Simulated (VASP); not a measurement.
# Which magnetic order does Ba3Mn2O8 take?

Wanted: the lowest of several collinear orders of Ba3Mn2O8. The start is a cell from a database of measured crystal structures.

Program: VASP 6.6.1. Level of theory: PBE, DFT+U (Mn d 4 eV), spin-polarised, from parallel moments; plane waves and PAW (Ba_sv, Mn_pv, O), in the first sound run; inputs show where later runs differ. Results are calculated unless marked as measured.

## 1. The structure

Symmetry: R-3m, No. 166, trigonal system. The conventional cell has a = 5.711 Å, b = 5.711 Å, c = 21.444 Å, α = 90.00°, β = 90.00°, γ = 120.00°. Nearest to Ba lie 12 O at 2.76 to 3.30 Å. Nearest to Ba lie 10 O at 2.62 to 2.91 Å. Nearest to Mn lie 4 O at 1.67 to 1.71 Å. Nearest to O lie 1 Mn at 1.71 Å and 4 Ba at 2.76 to 2.91 Å. Nearest to O lie 1 Mn at 1.67 Å and 4 Ba at 2.62 to 3.30 Å. Farther neighbours and most contacts between anions are not listed.

Structure file:

```cif
data_structure
_symmetry_space_group_name_H-M 'R-3m:H'
_symmetry_Int_Tables_number 166
_cell_length_a 5.7107
_cell_length_b 5.7107
_cell_length_c 21.4438
_cell_angle_alpha 90.000
_cell_angle_beta 90.000
_cell_angle_gamma 120.000
_cell_volume 605.64
loop_
_atom_site_label
_atom_site_type_symbol
_atom_site_symmetry_multiplicity
_atom_site_Wyckoff_symbol
_atom_site_fract_x
_atom_site_fract_y
_atom_site_fract_z
_atom_site_occupancy
Ba1 Ba 3 a 0.00000 0.00000 0.00000 1
Ba2 Ba 6 c 0.33333 0.66667 0.87359 1
Mn1 Mn 6 c 0.66667 0.33333 0.74041 1
O1 O 18 h 0.82842 0.65683 0.89871 1
O2 O 6 c 0.33333 0.66667 0.99581 1
```

## 2. Magnetic order, start order ferro

Each run starts from other signs of the moments at the same geometry and cutoff; gentle mixing helps it keep them. Any wave vector in a name is a fraction of the reciprocal vectors of the first cell as typed.

INCAR reads:

```
SYSTEM = Ba3Mn2O8
PREC = Normal
ENCUT = 480
EDIFF = 1E-06
NELM = 150
ISMEAR = -1
SIGMA = 0.05
LREAL = .FALSE.
ALGO = Normal
GGA = PE
NBANDS = 63
ISPIN = 2
MAGMOM = 0 0 0 4.5 4.5 0 0 0 0 0 0 0 0
LDAU = .TRUE.
LDAUTYPE = 2
LDAUL = -1 2 -1
LDAUU = 0 4 0
LDAUJ = 0 0 0
LDAUPRINT = 1
LASPH = .TRUE.
LMAXMIX = 4
LORBIT = 11
LWAVE = .FALSE.
LCHARG = .TRUE.
KPAR = 4
AMIX = 0.2
BMIX = 1E-04
AMIX_MAG = 0.8
BMIX_MAG = 1E-04
```

POSCAR reads:

```
Ba3Mn2O8
1.0
    2.8553640000      1.6485451740      7.1479433333
   -2.8553640000      1.6485451740      7.1479433333
    0.0000000000     -3.2970903481      7.1479433333
Ba Mn O
3 2 8
Direct
    0.0000000000      0.0000000000      0.0000000000
    0.2069200000      0.2069200000      0.2069200000
    0.7930800000      0.7930800000      0.7930800000
    0.4070800000      0.4070800000      0.4070800000
    0.5929200000      0.5929200000      0.5929200000
    0.7271300000      0.7271300000      0.2418800000
    0.2418800000      0.7271300000      0.7271300000
    0.7271300000      0.2418800000      0.7271300000
    0.7581200000      0.2728700000      0.2728700000
    0.2728700000      0.2728700000      0.7581200000
    0.2728700000      0.7581200000      0.2728700000
    0.3291400000      0.3291400000      0.3291400000
    0.6708600000      0.6708600000      0.6708600000
```

KPOINTS reads:

```
Automatic mesh
0
Gamma
6 6 6
0 0 0
```

The projector-augmented-wave data sets are Ba_sv, Mn_pv and O (PBE family, release 64).

On the command line:

```
$ mpirun -np 4 vasp_std
```

The runs that follow: magnetic order, start order antiferro; summary.

Q: Predict the mean moment in the lowest run.

The lowest run started as antiferro and holds 1.87 μB on average over the atoms that were given a moment; the next state, from ferro, lies 1.8 meV a magnetic atom higher. It ends with the signs +- and a net moment of 0.00 μB a cell: opposed moments that cancel. The cell was not relaxed for each state; their pressures run from 4.1 to 4.2 GPa, which can move the order.

```
mean moment in the lowest run : 1.87 μB
```

Only these collinear orders were tried, and their comparison leaves spin-orbit coupling out.

Wall times in the study that this comes from, which may hold more runs than are used here (VASP, SCF, PBE+U, spin-polarised, Ba3Mn2O8, 13 atoms, k-mesh 6×6×6, cutoff 480 eV): 2 runs, 3.3 to 3.4 min each, on 4 MPI ranks of AMD EPYC 7R43 (Zen 3), shared host.

[Lines on the potential files, build, host, timing and source positions are cut from VASP's logs without a mark.]

[Logs are printed without paths, hosts, clocks, repeated set-up lines and the standing remarks that a program may print on its own settings, such as how far it seeks lower states.]

[Hosts, paths, dates, database ids (printed as entryN), source tags and the programs' standing remarks are cut or masked in the printed files.]

[Runs that stopped without an error message from VASP are left out.]

[In band tables of VASP the shares of atoms and orbitals are scaled to a sum of 1 inside the atoms' spheres.]
